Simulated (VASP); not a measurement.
# MnRh (Pm-3m) in VASP: notebook, part 2 of 2

VASP 6.6.1. Earlier steps stand in the parts before.

### Step 4. Single point, PBE, collinear spin, ferromagnetic start

Contents of INCAR:

```
ADDGRID  = False        
ALGO     = Normal         # electronic algorithm
EDIFF    = 1E-6           # SCF threshold, eV
ENCUT    = 450            # plane-wave cutoff, eV
GGA      = PE             # functional
ISIF     = 2              # what is computed and relaxed
ISMEAR   = 0              # smearing method
ISPIN    = 2              # spin polarisation
LASPH    = True           # aspherical terms in the spheres
LCHARG   = False          # write CHGCAR
LMAXMIX  = 4              # l up to which the mixer works
LORBIT   = 11             # projections on sites
LREAL    = False          # projectors in reciprocal space
LWAVE    = False          # write WAVECAR
MAGMOM   = 0.6 4          # initial moments
NELM     = 100            # most SCF steps
PREC     = Accurate       # precision mode
SIGMA    = 0.15           # smearing width, eV
```

Contents of KPOINTS:

```
k-points
0
Gamma
  13 13 13
```

Contents of POSCAR:

```
MnRh
1.0
    3.0440000000      0.0000000000      0.0000000000
    0.0000000000      3.0440000000      0.0000000000
    0.0000000000      0.0000000000      3.0440000000
Rh Mn
1 1
Direct
    0.5066550000      0.5293760000      0.4957500000
    0.0262590000      0.0024920000      0.0073970000
```

Potentials or basis: VASP PAW PBE potentials, release 64 (Rh, Mn).

On the command line:

```console
$ cat potpaw_PBE.64/Rh/POTCAR potpaw_PBE.64/Mn/POTCAR > POTCAR
$ mpirun -np 1 vasp_std > vasp.out
```

OUTCAR:

```text
EDIFF = 1E-6
   ENCUT = 450
   GGA = PE
   ISIF = 2
   ISMEAR = 0
   ISPIN = 2
   LASPH = True
   LORBIT = 11
   LREAL = False
   NELM = 100
   PREC = Accurate

 Found   1099 irreducible k-points:

 Following reciprocal coordinates:
            Coordinates               Weight
  0.000000  0.000000  0.000000      1.000000
  0.076923  0.000000  0.000000      2.000000
  0.000000  0.076923  0.000000      2.000000
  0.000000  0.000000  0.076923      2.000000
  0.153846  0.000000  0.000000      2.000000
  0.000000  0.153846  0.000000      2.000000
   k-points           NKPTS =   1099   k-points in BZ     NKDIM =   1099   number of bands    NBANDS=     14
   number of dos      NEDOS =    301   number of ions     NIONS =      2
   total plane-waves  NPLWV =  13824
   dimension x,y,z NGX =    24 NGY =   24 NGZ =   24
   dimension x,y,z NGXF=    48 NGYF=   48 NGZF=   48
   ions per type =               1   1
   NGX,Y,Z   is equivalent  to a cutoff of  13.11, 13.11, 13.11 a.u.
   NGXF,Y,Z  is equivalent  to a cutoff of  26.21, 26.21, 26.21 a.u.
 SYSTEM =  unknown system
   PREC   = accura    normal or accurate (medium, high low for compatibility)
   ISTART =      0    job   : 0-new  1-cont  2-samecut
   ICHARG =      2    charge: 1-file 2-atom 10-const
   ISPIN  =      2    spin polarized calculation?
   LNONCOLLINEAR =      F non collinear calculations
   LSORBIT =      F    spin-orbit coupling
   LASPH  =      T    aspherical Exc in radial PAW
   ENCUT  =  450.0 eV  33.07 Ry    5.75 a.u.   5.27  5.27  5.27*2*pi/ulx,y,z
   NELM   =    100;   NELMIN=  2; NELMDL= -5     # of ELM steps
   EDIFF  = 0.1E-05   stopping-criterion for ELM
   LREAL  =      F    real-space projection
   EDIFFG = 0.1E-04   stopping-criterion for IOM
   NSW    =      0    number of steps for IOM
   IBRION =     -1    ionic relax: 0-MD 1-quasi-New 2-CG
   NFREE  =      0    steps in history (QN), initial steepest desc. (CG)
   ISIF   =      2    stress and relaxation
   ISYM   =      2    0-nonsym 1-usesym 2-fastsym
   POTIM  = 0.5000    time-step for ionic-motion
   TEBEG  =    0.0;   TEEND  =   0.0 temperature during run
   PSTRESS=    0.0 pullay stress
   NELECT =      16.0000    total number of electrons
   NUPDOWN=      -1.0000    fix difference up-down
   EMIN   =  10.00;   EMAX   =-10.00  energy-range for DOS
   EFERMI =   0.00;   METHOD = LEGACY
   ISMEAR =     0;   SIGMA  =   0.15  broadening in eV -4-tet -1-fermi 0-gaus
   EFERMI_NEDOS =   21; number of points for ismear=-14 and -15
   IALGO  =     38    algorithm
[... 136 lines left out ...]
      9       7.8404      0.98887
     10       7.8442      0.98777
     11       8.1770      0.18730
     12      14.7306      0.00000
     13      17.6888      0.00000
     14      17.7030      0.00000

 [... further k-points ...]

 spin component 2

 k-point     1 :       0.0000    0.0000    0.0000
  band No.  band energies     occupation
      1       0.7086      1.00000
      2       3.9069      1.00000
      3       3.9244      1.00000
      4       6.6119      1.00000
      5       6.6787      1.00000
      6       6.6808      1.00000
      7       9.6848      0.00000
      8       9.7226      0.00000
      9      10.6026      0.00000
     10      10.6065      0.00000
     11      10.6517      0.00000
     12      17.2153      0.00000
     13      17.2394      0.00000
     14      17.2739      0.00000
[... 71 lines left out ...]
      1       1.1580      1.00000
      2       4.0936      1.00000
      3       4.1819      1.00000
      4       6.5417      1.00000
      5       6.5726      1.00000
      6       6.7623      1.00000
      7       9.4128      0.00000
      8       9.7773      0.00000
      9      10.1409      0.00000
     10      10.1621      0.00000
     11      10.4767      0.00000
     12      15.4592      0.00000
     13      18.2967      0.00000
     14      18.3115      0.00000

 [... further k-points ...]
[... 5 lines left out ...]
  --------------------------------------------------------------------------------------
  -------------------------------------------------------------------------------------
  Total       -0.3163534     -0.3460686     -0.2946656     -0.0738644     -0.0442408      0.0326317
  in kB      -17.9700419    -19.6579788    -16.7380983     -4.1957740     -2.5130404      1.8536014
  external PRESSURE =     -18.1220397 kB  Pullay stress =       0.0000000 kB

 VOLUME and BASIS-vectors are now :
 -----------------------------------------------------------------------------
  energy-cutoff  :      450.00
  volume of cell :       28.21
      direct lattice vectors                 reciprocal lattice vectors
     3.044000000  0.000000000  0.000000000     0.328515112  0.000000000  0.000000000
     0.000000000  3.044000000  0.000000000     0.000000000  0.328515112  0.000000000
     0.000000000  0.000000000  3.044000000     0.000000000  0.000000000  0.328515112

 POSITION                                       TOTAL-FORCE (eV/Angst)
 -----------------------------------------------------------------------------------
      1.54226      1.61142      1.50906         0.356595     -0.484398      0.213289
      0.07993      0.00759      0.02252        -0.356595      0.484398     -0.213289
 -----------------------------------------------------------------------------------
    total drift:                                0.000189     -0.000430      0.000102

  FREE ENERGIE OF THE ION-ELECTRON SYSTEM (eV)
  ---------------------------------------------------
  free  energy   TOTEN  =       -16.5534558760 eV

  energy  without entropy=      -16.5352495645  energy(sigma->0) =      -16.54435272

 total charge

# of ion       s       p       d       tot
------------------------------------------
    1        0.479   0.500   7.445   8.424
    2        0.351   0.335   4.923   5.609
--------------------------------------------------
tot          0.830   0.835  12.368  14.033

 magnetization (x)

# of ion       s       p       d       tot
------------------------------------------
    1       -0.023  -0.021   0.543   0.498
    2        0.022   0.011   3.442   3.476
--------------------------------------------------
tot         -0.001  -0.010   3.985   3.974
```

OSZICAR:

```text
N       E                     dE             d eps       ncg     rms          rms(c)
DAV:   1     0.759642336179E+02    0.75964E+02   -0.67679E+03 62504   0.111E+03
DAV:   2    -0.153798953261E+02   -0.91344E+02   -0.80695E+02 62180   0.234E+02
DAV:   3    -0.182189886685E+02   -0.28391E+01   -0.27462E+01 77102   0.528E+01
DAV:   4    -0.182613399593E+02   -0.42351E-01   -0.42309E-01 69564   0.519E+00
DAV:   5    -0.182631932389E+02   -0.18533E-02   -0.18532E-02 92596   0.123E+00    0.152E+01
DAV:   6    -0.249503196434E+02   -0.66871E+01   -0.44292E+01 73350   0.122E+02    0.407E+01
DAV:   7    -0.163669257522E+02    0.85834E+01   -0.20110E+01 87698   0.106E+02    0.773E+00
DAV:   8    -0.165524852360E+02   -0.18556E+00   -0.76522E-01 77442   0.149E+01    0.334E+00
DAV:   9    -0.165655855721E+02   -0.13100E-01   -0.54843E-02 86956   0.377E+00    0.193E+00
DAV:  10    -0.165550063634E+02    0.10579E-01   -0.17338E-02 93218   0.233E+00    0.842E-01
DAV:  11    -0.165532909280E+02    0.17154E-02   -0.30181E-03 85558   0.955E-01    0.233E-01
DAV:  12    -0.165534492326E+02   -0.15830E-03   -0.58166E-04 80896   0.581E-01    0.633E-02
DAV:  13    -0.165534605344E+02   -0.11302E-04   -0.92298E-05 89156   0.164E-01    0.365E-02
DAV:  14    -0.165534550788E+02    0.54556E-05   -0.59211E-06 68942   0.389E-02    0.210E-02
DAV:  15    -0.165534558760E+02   -0.79722E-06   -0.16230E-06 39224   0.306E-02
   1 F= -.16553456E+02 E0= -.16544353E+02  d E =-.182063E-01  mag=     4.1016
```

stdout:

```text
POSCAR found type information on POSCAR RhMn
 POSCAR found :  2 types and       2 ions
 scaLAPACK will be used
 LDA part: xc-table for (Slater+PW92), standard interpolation
 POSCAR, INCAR and KPOINTS ok, starting setup
 FFT: planning ... GRIDC
 FFT: planning ... GRID_SOFT
 FFT: planning ... GRID
 WAVECAR not read
 entering main loop
```

It took 4.7 min on 1 thread of Intel Xeon Platinum 8488C (Sapphire Rapids), shared host; peak memory 0.66 GiB.

These settings aren't checked as converged: the numbers below hold their error.

What came out:

```yaml
Free_energy: -16.5535 eV
Pressure: -1.8 GPa
Largest_force: 0.638 eV/Å
Band_gap_on_the_k_mesh: none (metal or under the smearing width)
Net_moment: 4.10 μB per cell
Site_moments: Rh +0.50; Mn +3.48 μB
Valence_electrons_inside_the_program's_atomic_spheres: Rh 8.42; Mn 5.61
```

### Step 5. Single point, PBE, collinear spin, ferromagnetic start

Edit INCAR of step 4 so:

```diff
@@ -3,3 +3,3 @@
 EDIFF    = 1E-6           # SCF threshold, eV
-ENCUT    = 450            # plane-wave cutoff, eV
+ENCUT    = 300            # plane-wave cutoff, eV
 GGA      = PE             # functional
```

Contents of KPOINTS:

```
k-points
0
Gamma
  16 16 16
```

Contents of POSCAR:

```
MnRh
1.0
    3.0440000000      0.0000000000      0.0000000000
    0.0000000000      3.0440000000      0.0000000000
    0.0000000000      0.0000000000      3.0440000000
Rh Mn
1 1
Direct
    0.5000000000      0.5000000000      0.5000000000
    0.0000000000      0.0000000000      0.0000000000
```

Potentials or basis: VASP PAW PBE potentials, release 64 (Rh, Mn).

On the command line:

```console
$ cat potpaw_PBE.64/Rh/POTCAR potpaw_PBE.64/Mn/POTCAR > POTCAR
$ mpirun -np 1 vasp_std > vasp.out
```

OUTCAR:

```text
EDIFF = 1E-6
   ENCUT = 300
   GGA = PE
   ISIF = 2
   ISMEAR = 0
   ISPIN = 2
   LASPH = True
   LORBIT = 11
   LREAL = False
   NELM = 100
   PREC = Accurate

 Found    165 irreducible k-points:

 Following reciprocal coordinates:
            Coordinates               Weight
  0.000000  0.000000  0.000000      1.000000
  0.062500  0.000000  0.000000      6.000000
  0.125000  0.000000  0.000000      6.000000
  0.187500  0.000000  0.000000      6.000000
  0.250000  0.000000  0.000000      6.000000
  0.312500  0.000000  0.000000      6.000000
   k-points           NKPTS =    165   k-points in BZ     NKDIM =    165   number of bands    NBANDS=     14
   number of dos      NEDOS =    301   number of ions     NIONS =      2
   total plane-waves  NPLWV =   5832
   dimension x,y,z NGX =    18 NGY =   18 NGZ =   18
   dimension x,y,z NGXF=    36 NGYF=   36 NGZF=   36
   ions per type =               1   1
   NGX,Y,Z   is equivalent  to a cutoff of   9.83,  9.83,  9.83 a.u.
   NGXF,Y,Z  is equivalent  to a cutoff of  19.66, 19.66, 19.66 a.u.
 SYSTEM =  unknown system
   PREC   = accura    normal or accurate (medium, high low for compatibility)
   ISTART =      0    job   : 0-new  1-cont  2-samecut
[... 265 lines left out ...]
      7       8.7166      0.00000
      8       9.3290      0.00000
      9       9.3290      0.00000
     10       9.9623      0.00000
     11      10.0650      0.00000
     12      12.5126      0.00000
     13      20.8952      0.00000
     14      20.8952      0.00000

 [... further k-points ...]
[... 5 lines left out ...]
  --------------------------------------------------------------------------------------
  -------------------------------------------------------------------------------------
  Total       -0.5270579     -0.5270579     -0.5270579      0.0000000      0.0000000     -0.0000000
  in kB      -29.9388410    -29.9388410    -29.9388410      0.0000000      0.0000000     -0.0000000
  external PRESSURE =     -29.9388410 kB  Pullay stress =       0.0000000 kB

 VOLUME and BASIS-vectors are now :
 -----------------------------------------------------------------------------
  energy-cutoff  :      300.00
  volume of cell :       28.21
      direct lattice vectors                 reciprocal lattice vectors
     3.044000000  0.000000000  0.000000000     0.328515112  0.000000000  0.000000000
     0.000000000  3.044000000  0.000000000     0.000000000  0.328515112  0.000000000
     0.000000000  0.000000000  3.044000000     0.000000000  0.000000000  0.328515112

 POSITION                                       TOTAL-FORCE (eV/Angst)
 -----------------------------------------------------------------------------------
      1.52200      1.52200      1.52200         0.000000      0.000000      0.000000
      0.00000      0.00000      0.00000         0.000000      0.000000      0.000000
 -----------------------------------------------------------------------------------
    total drift:                                0.000000     -0.000000      0.000000

  FREE ENERGIE OF THE ION-ELECTRON SYSTEM (eV)
  ---------------------------------------------------
  free  energy   TOTEN  =       -16.5964525052 eV

  energy  without entropy=      -16.5782449684  energy(sigma->0) =      -16.58734874

 total charge

# of ion       s       p       d       tot
------------------------------------------
    1        0.478   0.502   7.431   8.411
    2        0.350   0.336   4.908   5.594
--------------------------------------------------
tot          0.828   0.837  12.339  14.005

 magnetization (x)

# of ion       s       p       d       tot
------------------------------------------
    1       -0.023  -0.021   0.535   0.491
    2        0.022   0.012   3.446   3.481
--------------------------------------------------
tot         -0.001  -0.009   3.981   3.971
```

Wall time 35 s (1 thread of Intel Xeon Platinum 8488C (Sapphire Rapids), shared host); peak memory 0.16 GiB.

These settings aren't checked as converged: the numbers below hold their error.

Results:

| Quantity | Value |
| --- | --- |
| Free energy | -16.5965 eV |
| Band gap on the k mesh | none (metal or under the smearing width) |
| Net moment | 4.10 μB per cell |
| Site moments | Rh +0.49; Mn +3.48 μB |
| Valence electrons inside the program's atomic spheres | Rh 8.41; Mn 5.59 |

Caveat: the cutoff is under 1.25 times the usual one of these potentials, so pressure, stress and relaxed cells hold a basis-set (Pulay) error.

### Step 6. For comparison

An earlier run on the cell as given: functional PBE; potentials or basis VASP PAW PBE potentials, release 64 (Rh_pv, Mn_pv); cutoff 520 eV; k mesh 9 × 9 × 9; occupations fermi-dirac, width 0.05 eV; collinear spin, ferromagnetic start; starting moments [0.6, 4.0] μB.

* Pressure: -1.9 GPa
* Band gap on the k mesh: none (metal or under the smearing width)
* Net moment: 4.09 μB per cell
* Site moments: Rh +0.50; Mn +3.50 μB
* Valence electrons inside the program's atomic spheres: Rh 13.80; Mn 11.55
